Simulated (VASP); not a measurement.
# ZrCu (P4mm) in VASP: a series of runs

The runs below take ZrCu through single point, with PBEsol.

Everything below comes from runs of VASP 6.6.1. Logs are shortened: lines on timing, memory, paths and dates and some standing lists are left out, and cuts for length are marked.

**1. The cell of the first run**

It takes space group P4mm (No. 99, tetragonal). Conventional cell: a = 3.253 Å, b = 3.253 Å, c = 3.253 Å, α = 90.00°, β = 90.00°, γ = 90.00°. Within 3.7 Å of Zr (site symmetry 4mm) lie 8 Cu at 2.77 to 2.86 Å and 6 Zr at 3.25 Å. Within 3.7 Å of Cu (site symmetry 4mm) lie 8 Zr at 2.77 to 2.86 Å and 6 Cu at 3.25 Å.

**2. Single point, PBEsol (all Cu atoms moved +0.075 Å, as atom 2 along Cartesian [0 1 0])**

Contents of INCAR:

```
PREC = Accurate ; ENCUT = 520
EDIFF = 1E-6 ; ISMEAR = 0
SIGMA = 0.15 ; LREAL = F
LASPH = T ; NELM = 100
ALGO = Fast ; ISIF = 2
LWAVE = F ; LCHARG = F
GGA = PS ; NBANDS = 18
```

Contents of KPOINTS:

```
Automatic mesh
0
Gamma
  14 14 14
```

Contents of POSCAR:

```
ZrCu
1.0
    3.2526642500      0.0000000000      0.0000000000
    0.0000000000      3.2526642500      0.0000000000
    0.0000000000      0.0000000000      3.2526642500
Zr Cu
1 1
Direct
    0.5000000000      0.5000000000      0.5000000000
    0.0000000000      0.0230580208      0.0000000000
```

Potentials or basis: VASP PAW PBE potentials, release 64 (Zr_sv, Cu).

Started as:

```console
cat potpaw_PBE.64/Zr_sv/POTCAR potpaw_PBE.64/Cu/POTCAR > POTCAR
mpirun -np 1 vasp_std > vasp.out
```

OUTCAR:

```text
PREC = Accurate
   ENCUT = 520
   EDIFF = 1E-6
   ISMEAR = 0
   LREAL = F
   LASPH = T
   NELM = 100
   ISIF = 2
   GGA = PS

 ion  position               nearest neighbor table
   1  0.500  0.500  0.500-   2 2.77   2 2.77   2 2.77   2 2.77   2 2.86   2 2.86   2 2.86   2 2.86

   2  0.000  0.023  0.000-   1 2.77   1 2.77   1 2.77   1 2.77   1 2.86   1 2.86   1 2.86   1 2.86

  LATTYP: Found a simple cubic cell.
 ALAT       =     3.2526642500

  Lattice vectors:

 A1 = (   3.2526642500,   0.0000000000,   0.0000000000)
 A2 = (   0.0000000000,   3.2526642500,   0.0000000000)
 A3 = (   0.0000000000,   0.0000000000,   3.2526642500)

Analysis of symmetry for initial positions (statically):
=====================================================================
 Subroutine PRICEL returns:
 Original cell was already a primitive cell.

 Routine SETGRP: Setting up the symmetry group for a
 simple cubic supercell.

 Subroutine GETGRP returns: Found  8 space group operations
 (whereof  8 operations were pure point group operations)
 out of a pool of 48 trial point group operations.

The static configuration has the point symmetry C_4v.

Analysis of symmetry for dynamics (positions and initial velocities):
=====================================================================
 Subroutine PRICEL returns:
 Original cell was already a primitive cell.

 Routine SETGRP: Setting up the symmetry group for a
 simple cubic supercell.

 Subroutine GETGRP returns: Found  8 space group operations
 (whereof  8 operations were pure point group operations)
 out of a pool of 48 trial point group operations.

The dynamic configuration has the point symmetry C_4v.

 Subroutine INISYM returns: Found  8 space group operations
 (whereof  8 operations are pure point group operations),
 and found     1 'primitive' translations

----------------------------------------------------------------------------------------

                                     Primitive cell

  volume of cell :      34.4126

  direct lattice vectors                    reciprocal lattice vectors
     3.252664250  0.000000000  0.000000000     0.307440278  0.000000000  0.000000000
     0.000000000  3.252664250  0.000000000     0.000000000  0.307440278  0.000000000
     0.000000000  0.000000000  3.252664250     0.000000000  0.000000000  0.307440278

  length of vectors
     3.252664250  3.252664250  3.252664250     0.307440278  0.307440278  0.307440278

[... 73 lines left out ...]
   ICHARG =      2    charge: 1-file 2-atom 10-const
   ISPIN  =      1    spin polarized calculation?
   LNONCOLLINEAR =      F non collinear calculations
   LSORBIT =      F    spin-orbit coupling
   LASPH  =      T    aspherical Exc in radial PAW
   ENCUT  =  520.0 eV  38.22 Ry    6.18 a.u.   6.05  6.05  6.05*2*pi/ulx,y,z
   NELM   =    100;   NELMIN=  2; NELMDL= -5     # of ELM steps
   EDIFF  = 0.1E-05   stopping-criterion for ELM
   LREAL  =      F    real-space projection
   EDIFFG = 0.1E-04   stopping-criterion for IOM
   NSW    =      0    number of steps for IOM
   IBRION =     -1    ionic relax: 0-MD 1-quasi-New 2-CG
   NFREE  =      0    steps in history (QN), initial steepest desc. (CG)
   ISIF   =      2    stress and relaxation
   ISYM   =      2    0-nonsym 1-usesym 2-fastsym
   POTIM  = 0.5000    time-step for ionic-motion
   TEBEG  =    0.0;   TEEND  =   0.0 temperature during run
   PSTRESS=    0.0 pullay stress
   NELECT =      23.0000    total number of electrons
   NUPDOWN=      -1.0000    fix difference up-down
   EMIN   =  10.00;   EMAX   =-10.00  energy-range for DOS
   EFERMI =   0.00;   METHOD = LEGACY
   ISMEAR =     0;   SIGMA  =   0.15  broadening in eV -4-tet -1-fermi 0-gaus
   EFERMI_NEDOS =   21; number of points for ismear=-14 and -15
   IALGO  =     68    algorithm
   IMIX   =      4    mixing-type and parameters
     AMIX     =   0.40;   BMIX     =  1.00
     AMIX_MAG =   1.60;   BMIX_MAG =  1.00
  volume/ion in A,a.u.               =      17.21       116.11
  Fermi-wavevector in a.u.,A,eV,Ry     =   1.431347  2.704853 27.874986  2.048754
  Thomas-Fermi vector in A             =   2.551093
   LORBIT       =      0    0 simple, 1 ext, 2 COOP (PROOUT), +10 PAW based schemes
   GGA     = PS    functional components
   LHFCALC =     F    Hartree Fock is set to
   AEXX    =    0.0000 exact exchange contribution
   IVDW    =     0    specifies the selected vdW correction
   LEPSILON=     F    determine dielectric tensor
   LRPA    =     F    only Hartree local field effects (RPA)
 non-spin polarized calculation
 RMM-DIIS sequential band-by-band and
 Gauss-broadening in eV      SIGMA  =   0.15
  energy-cutoff  :      520.00
  volume of cell :       34.41
 maximum number of plane-waves:       952
   NGX = 13   NGY = 13   NGZ = 13

 number of electron      22.9999978 magnetization

 Free energy of the ion-electron system (eV)
  ---------------------------------------------------
  ext. energy  EPLUGINS =         0.00000000
  ---------------------------------------------------
  free energy    TOTEN  =       -13.60804065 eV

  energy without entropy =      -13.57646055  energy(sigma->0) =      -13.59225060

 E-fermi :   8.5929     XC(G=0): -11.8962

 val. band max:        8.5921366052   @ k =   0.2143   0.2143   0.1429
 cond. band min:       8.5942059534   @ k =   0.3571   0.1429   0.3571
 fundamental gap:      0.0020693483
 Fermi energy:         8.5929284969

 k-point     1 :       0.0000    0.0000    0.0000
  band No.  band energies     occupation
      1     -40.1150      2.00000
      2     -17.9558      2.00000
      3     -17.9558      2.00000
      4     -17.9519      2.00000
      5       1.3749      2.00000
      6       4.4537      2.00000
[... 481 lines left out ...]
      5       2.8467      2.00000
      6       4.8493      2.00000
[... 10 lines left out ...]
     17      18.2956      0.00000
     18      19.0470      0.00000

 [... further k-points ...]
[... 5 lines left out ...]
  --------------------------------------------------------------------------------------
  -------------------------------------------------------------------------------------
  Total       -0.5922588     -0.6022462     -0.5922588      0.0000000      0.0000000      0.0000000
  in kB      -27.5742917    -28.0392834    -27.5742917      0.0000000      0.0000000      0.0000000
  external PRESSURE =     -27.7292889 kB  Pullay stress =       0.0000000 kB

 VOLUME and BASIS-vectors are now :
 -----------------------------------------------------------------------------
  energy-cutoff  :      520.00
  volume of cell :       34.41
      direct lattice vectors                 reciprocal lattice vectors
     3.252664250  0.000000000  0.000000000     0.307440278  0.000000000  0.000000000
     0.000000000  3.252664250  0.000000000     0.000000000  0.307440278  0.000000000
     0.000000000  0.000000000  3.252664250     0.000000000  0.000000000  0.307440278

 POSITION                                       TOTAL-FORCE (eV/Angst)
 -----------------------------------------------------------------------------------
      1.62633      1.62633      1.62633         0.000000      0.234042     -0.000000
      0.00000      0.07500      0.00000         0.000000     -0.234042      0.000000
 -----------------------------------------------------------------------------------
    total drift:                                0.000000     -0.000007      0.000012

  FREE ENERGIE OF THE ION-ELECTRON SYSTEM (eV)
  ---------------------------------------------------
  free  energy   TOTEN  =       -13.6080406502 eV

  energy  without entropy=      -13.5764605497  energy(sigma->0) =      -13.59225060
```

stdout:

```text
POSCAR found type information on POSCAR ZrCu
 POSCAR found :  2 types and       2 ions
 scaLAPACK will be used
 -----------------------------------------------------------------------------
|                                                                             |
|                                                                             |
|     You enforced a specific xc type in the INCAR file but a different       |
|     I HOPE YOU KNOW WHAT YOU ARE DOING!                                     |
|                                                                             |
 -----------------------------------------------------------------------------

 LDA part: xc-table for (Slater+PW92), standard interpolation
 POSCAR, INCAR and KPOINTS ok, starting setup
 FFT: planning ... GRIDC
 FFT: planning ... GRID_SOFT
 FFT: planning ... GRID
 WAVECAR not read
 entering main loop
WARNING in EDDRMM: call to ZHEGV failed, returncode =   6  3     14
WARNING in EDDRMM: call to ZHEGV failed, returncode =   6  3      7
WARNING in EDDRMM: call to ZHEGV failed, returncode =   8  4     15
WARNING in EDDRMM: call to ZHEGV failed, returncode =   6  3     14
WARNING in EDDRMM: call to ZHEGV failed, returncode =   6  3     16
```

Wall time 1.9 min (1 thread of Intel Xeon 6975P-C, shared host); peak memory 0.29 GiB.

Results:

```
Free energy   : -13.6080 eV
Pressure      : -2.8 GPa
Largest force : 0.234 eV/Å
```

Forces in eV/Å, atoms in the order of the input:
```
Zr   0.000  0.234  0.000
Cu   0.000 -0.234  0.000
```

Levels at points of the mesh, in eV from the Fermi level:
```csv
k point,band 10,band 11,band 12,band 13,band 14,band 15
"(0.00, 0.00, 0.00)",-3.04,-0.11,-0.09,4.00,4.00,4.01
"(0.50, 0.00, 0.00)",-2.92,-1.96,-0.60,1.06,1.08,3.89
"(0.00, 0.50, 0.00)",-2.92,-1.95,-0.61,1.07,1.07,3.88
"(0.50, 0.50, 0.00)",-2.09,0.39,0.65,0.75,2.80,2.81
"(0.50, 0.00, 0.50)",-2.10,0.47,0.64,0.64,2.79,2.79
"(0.50, 0.50, 0.50)",-2.41,-2.40,-2.40,2.63,5.39,5.40
```

Caveat: the cell differs from its parent crystal (all Cu atoms moved +0.075 Å, as atom 2 along Cartesian [0 1 0]); the PAW data sets were made with another functional, which shifts forces and pressure a little.

**3. Single point, PBEsol (all Cu atoms moved +0.113 Å, as atom 2 along Cartesian [0 1 0])**

Contents of INCAR:

```
  PREC = Accurate
  ENCUT = 520
  EDIFF = 1E-6
  ISMEAR = 0
  SIGMA = 0.15
  LREAL = F
  LASPH = T
  NELM = 60
  ALGO = Fast
  ISIF = 2
  LWAVE = F
  LCHARG = F
  GGA = PS
  NBANDS = 18
```

KPOINTS is that of step 2.

Edit POSCAR of step 2 so:

```diff
@@ -9,2 +9,2 @@
     0.5000000000      0.5000000000      0.5000000000
-    0.0000000000      0.0230580208      0.0000000000
+    0.0000000000      0.0345870312      0.0000000000
```

Potentials or basis: VASP PAW PBE potentials, release 64 (Zr_sv, Cu).

Started as:

```console
cat potpaw_PBE.64/Zr_sv/POTCAR potpaw_PBE.64/Cu/POTCAR > POTCAR
mpirun -np 1 vasp_std > vasp.out
```

OUTCAR:

```text
PREC = Accurate
   ENCUT = 520
   EDIFF = 1E-6
   ISMEAR = 0
   LREAL = F
   LASPH = T
   NELM = 60
   ISIF = 2
   GGA = PS

 ion  position               nearest neighbor table
   1  0.500  0.500  0.500-   2 2.75   2 2.75   2 2.75   2 2.75   2 2.88   2 2.88   2 2.88   2 2.88

   2  0.000  0.035  0.000-   1 2.75   1 2.75   1 2.75   1 2.75   1 2.88   1 2.88   1 2.88   1 2.88

  LATTYP: Found a simple cubic cell.
 ALAT       =     3.2526642500

  Lattice vectors:

 A1 = (   3.2526642500,   0.0000000000,   0.0000000000)
 A2 = (   0.0000000000,   3.2526642500,   0.0000000000)
 A3 = (   0.0000000000,   0.0000000000,   3.2526642500)

Analysis of symmetry for initial positions (statically):
=====================================================================
 Subroutine PRICEL returns:
 Original cell was already a primitive cell.

 Routine SETGRP: Setting up the symmetry group for a
 simple cubic supercell.

 Subroutine GETGRP returns: Found  8 space group operations
 (whereof  8 operations were pure point group operations)
 out of a pool of 48 trial point group operations.

The static configuration has the point symmetry C_4v.

Analysis of symmetry for dynamics (positions and initial velocities):
=====================================================================
 Subroutine PRICEL returns:
 Original cell was already a primitive cell.

 Routine SETGRP: Setting up the symmetry group for a
 simple cubic supercell.

 Subroutine GETGRP returns: Found  8 space group operations
 (whereof  8 operations were pure point group operations)
 out of a pool of 48 trial point group operations.

The dynamic configuration has the point symmetry C_4v.

 Subroutine INISYM returns: Found  8 space group operations
 (whereof  8 operations are pure point group operations),
 and found     1 'primitive' translations

[... 106 lines left out ...]
   NUPDOWN=      -1.0000    fix difference up-down
   EMIN   =  10.00;   EMAX   =-10.00  energy-range for DOS
   EFERMI =   0.00;   METHOD = LEGACY
   ISMEAR =     0;   SIGMA  =   0.15  broadening in eV -4-tet -1-fermi 0-gaus
   EFERMI_NEDOS =   21; number of points for ismear=-14 and -15
   IALGO  =     68    algorithm
   IMIX   =      4    mixing-type and parameters
     AMIX     =   0.40;   BMIX     =  1.00
     AMIX_MAG =   1.60;   BMIX_MAG =  1.00
  volume/ion in A,a.u.               =      17.21       116.11
  Fermi-wavevector in a.u.,A,eV,Ry     =   1.431347  2.704853 27.874986  2.048754
  Thomas-Fermi vector in A             =   2.551093
   LORBIT       =      0    0 simple, 1 ext, 2 COOP (PROOUT), +10 PAW based schemes
   GGA     = PS    functional components
   LHFCALC =     F    Hartree Fock is set to
   AEXX    =    0.0000 exact exchange contribution
   IVDW    =     0    specifies the selected vdW correction
   LEPSILON=     F    determine dielectric tensor
   LRPA    =     F    only Hartree local field effects (RPA)
 non-spin polarized calculation
 RMM-DIIS sequential band-by-band and
 Gauss-broadening in eV      SIGMA  =   0.15
  energy-cutoff  :      520.00
  volume of cell :       34.41
 maximum number of plane-waves:       952
   NGX = 13   NGY = 13   NGZ = 13

 number of electron      22.9999991 magnetization

 Free energy of the ion-electron system (eV)
  ---------------------------------------------------
  ext. energy  EPLUGINS =         0.00000000
  ---------------------------------------------------
  free energy    TOTEN  =       -13.59707048 eV

  energy without entropy =      -13.56572892  energy(sigma->0) =      -13.58139970

 E-fermi :   8.5901     XC(G=0): -11.8946

 val. band max:        8.5898667697   @ k =   0.1429   0.1429   0.0714
 cond. band min:       8.5906339628   @ k =   0.2143   0.2143   0.1429
 fundamental gap:      0.0007671931
 Fermi energy:         8.5901133703

 k-point     1 :       0.0000    0.0000    0.0000
  band No.  band energies     occupation
      1     -40.1129      2.00000
      2     -17.9561      2.00000
      3     -17.9561      2.00000
      4     -17.9475      2.00000
      5       1.3770      2.00000
      6       4.4368      2.00000
[... 481 lines left out ...]
      5       2.8494      2.00000
      6       4.8347      2.00000
[... 10 lines left out ...]
     17      18.2754      0.00000
     18      19.0492      0.00000

 [... further k-points ...]
[... 5 lines left out ...]
  --------------------------------------------------------------------------------------
  -------------------------------------------------------------------------------------
  Total       -0.5707169     -0.5925805     -0.5707169      0.0000000      0.0000000      0.0000000
  in kB      -26.5713490    -27.5892732    -26.5713490      0.0000000      0.0000000      0.0000000
  external PRESSURE =     -26.9106571 kB  Pullay stress =       0.0000000 kB

 VOLUME and BASIS-vectors are now :
 -----------------------------------------------------------------------------
  energy-cutoff  :      520.00
  volume of cell :       34.41
      direct lattice vectors                 reciprocal lattice vectors
     3.252664250  0.000000000  0.000000000     0.307440278  0.000000000  0.000000000
     0.000000000  3.252664250  0.000000000     0.000000000  0.307440278  0.000000000
     0.000000000  0.000000000  3.252664250     0.000000000  0.000000000  0.307440278

 POSITION                                       TOTAL-FORCE (eV/Angst)
 -----------------------------------------------------------------------------------
      1.62633      1.62633      1.62633        -0.000000      0.350721      0.000000
      0.00000      0.11250      0.00000         0.000000     -0.350721     -0.000000
 -----------------------------------------------------------------------------------
    total drift:                                0.000000     -0.002549     -0.000016

  FREE ENERGIE OF THE ION-ELECTRON SYSTEM (eV)
  ---------------------------------------------------
  free  energy   TOTEN  =       -13.5970704757 eV

  energy  without entropy=      -13.5657289245  energy(sigma->0) =      -13.58139970
```

OSZICAR:

```text
N       E                     dE             d eps       ncg     rms          rms(c)
DAV:   1     0.189933405700E+03    0.18993E+03   -0.11504E+04 10586   0.166E+03
DAV:   2    -0.167284810980E+01   -0.19161E+03   -0.18506E+03 10804   0.374E+02
DAV:   3    -0.152167032223E+02   -0.13544E+02   -0.13192E+02 17812   0.979E+01
[... 14 lines left out ...]
RMM:  18    -0.135970639315E+02   -0.56723E-05   -0.49882E-05 15282   0.381E-02    0.218E-02
RMM:  19    -0.135970671748E+02   -0.32433E-05   -0.32612E-05 15083   0.337E-02    0.301E-02
RMM:  20    -0.135970689038E+02   -0.17290E-05   -0.16217E-05 11704   0.253E-02    0.192E-02
RMM:  21    -0.135970699189E+02   -0.10151E-05   -0.10651E-05 10390   0.215E-02    0.163E-02
RMM:  22    -0.135970704757E+02   -0.55675E-06   -0.61805E-06  9715   0.217E-02
   1 F= -.13597070E+02 E0= -.13581400E+02  d E =-.313416E-01
```

stdout:

```text
POSCAR found type information on POSCAR ZrCu
 POSCAR found :  2 types and       2 ions
 scaLAPACK will be used
 -----------------------------------------------------------------------------
|                                                                             |
|                                                                             |
|     You enforced a specific xc type in the INCAR file but a different       |
|     I HOPE YOU KNOW WHAT YOU ARE DOING!                                     |
|                                                                             |
 -----------------------------------------------------------------------------

 LDA part: xc-table for (Slater+PW92), standard interpolation
 POSCAR, INCAR and KPOINTS ok, starting setup
 FFT: planning ... GRIDC
 FFT: planning ... GRID_SOFT
 FFT: planning ... GRID
 WAVECAR not read
 entering main loop
WARNING in EDDRMM: call to ZHEGV failed, returncode =   8  4     12
WARNING in EDDRMM: call to ZHEGV failed, returncode =   8  4     15
WARNING in EDDRMM: call to ZHEGV failed, returncode =   6  3     12
WARNING in EDDRMM: call to ZHEGV failed, returncode =   8  4     13
```

It took 2.4 min on 1 thread of Intel Xeon 6975P-C, shared host; peak memory 0.29 GiB.

What came out:

```yaml
Free_energy: -13.5971 eV
Pressure: -2.7 GPa
Largest_force: 0.351 eV/Å
```

Forces in eV/Å, atoms in the order of the input:
```
Zr   0.000  0.351  0.000
Cu   0.000 -0.351  0.000
```

Caveat: the cell differs from its parent crystal (all Cu atoms moved +0.113 Å, as atom 2 along Cartesian [0 1 0]); the PAW data sets were made with another functional, which shifts forces and pressure a little.
